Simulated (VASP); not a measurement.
Runs of VASP 6.6.1 on CoO. The structure is cubic, space group Fm-3m (No. 225). Conventional cell: a = 4.263 Å, b = 4.263 Å, c = 4.263 Å, α = 90.00°, β = 90.00°, γ = 90.00°. Co (site symmetry m-3m) is surrounded by 6 O at 2.13 Å. O (site symmetry m-3m) has 6 Co at 2.13 Å as nearest neighbours. 

```csv
level,spin,U,fixed moment (μB),gap on the mesh (eV),pressure (GPa),moment (μB)
PBEsol+U,"collinear, ferromagnetic start",Co d U = 7 eV,-,none,-12.1,3.00
PBEsol+U,"collinear, random start",Co d U = 7 eV,-,none,-12.1,3.00
PBEsol,"collinear, ferromagnetic start",-,-,none,-11.5,2.91
PBEsol+U,"collinear, ferromagnetic start",Co d U = 7 eV,2,-,(a),2.00
PBEsol+U,off,Co d U = 7 eV,-,none,-29.9,-
PBEsol,"collinear, zero start",-,-,none,-29.1,0.00
PBEsol,"non-collinear, random start",-,-,none,-11.9,2.91
PBEsol,"collinear, random start",-,-,none,-11.8,2.91
```

Alike in all rows: task single point; potentials or basis VASP PAW PBE potentials, release 64 (Co, O); cell as given; k mesh 8 × 8 × 8; cutoff (eV) 520; smearing gaussian 0.05 eV.

Estimate the missing entries.

(a) -14.4.

Caveats: the PAW data sets were made with another functional, which shifts forces and pressure a little; a cell with one magnetic atom can't hold antiferromagnetic order, which such compounds often take (some runs); semilocal functionals often make such compounds metallic where correlation or magnetic order opens a gap, which also shifts bond lengths (some runs); the pressure on the cell as given is tens of GPa (some runs); the total moment is fixed, so each spin has its own Fermi level (some runs); an odd number of electrons without spin polarisation forces a metal (some runs); a magnetic or distorted state may lie lower (some runs).

A gap of «none» marks a metal or a gap under the smearing width.

Wall time of the runs with 2 atoms in the input: PBEsol+U single point (3 runs), 4.1 to 9 s each; PBEsol single point (4 runs), 7.9 s to 2.6 min each. They ran on one MPI rank of Intel Xeon 6975P-C (Granite Rapids). Launch command of the longest: `mpirun -np 1 vasp_ncl > vasp.out`. Each time covers all that its run computed. The hosts were shared with other jobs, which can slow a run.
